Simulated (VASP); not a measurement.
## SrCd under changes of volume

One of the cells (32.713 Å³/atom); the others are scaled copies at fixed shape and fractional positions:

```
Cd Sr
1.0
     4.02951    0.00000    0.00000
     0.00000    4.02951    0.00000
     0.00000    0.00000    4.02951
Cd Sr
1 1
Direct
  0.00000 0.00000 0.00000
  0.50000 0.50000 0.50000
```

* Program: VASP 6.6.1
* Functional: PBE
* Potentials or basis: VASP PAW PBE potentials, release 64 (Cd, Sr_sv)
* Cutoff: 520 eV
* k mesh: 7 × 7 × 7
* Occupations: fermi-dirac, width 0.05 eV
* Spin: no spin polarisation

| volume (Å³/atom) | energy over the lowest point (meV/atom) | pressure (GPa) |
| --- | --- | --- |
| 30.148 | ? | ? |
| 30.789 | 28.65 | 3.1 |
| 31.431 | 17.80 | 2.3 |
| 32.713 | 4.29 | 1.1 |
| 33.355 | 1.11 | 0.5 |
| 33.996 | 0.00 | 0.0 |

What does the run at 30.148 Å³/atom give?

Energy over the lowest point 42.61 meV/atom; pressure 3.9 GPa.

Worked out: A Birch-Murnaghan fit of order 3 (a polynomial in V^(-2/3)) to the other rows has its minimum at 34.04 Å³/atom, just outside them, with B0 = V·E''(V) = 25 GPa and B' = 4.3. It gives 42.60 meV/atom at 30.148 Å³/atom, against the run's 42.61, and -dE/dV = 3.9 GPa, against 3.9.

Energies are extrapolated to zero smearing.

Timing: 6 timed runs behind this (PBE equation of state; inputs of 2 atoms) needed 17 to 19 s of wall time each (median 18 s), on one MPI rank of Intel Xeon Platinum 8488C (Sapphire Rapids). Launch command: `mpirun -np 1 vasp_std > vasp.out`. The hosts were shared, so the times are rough.
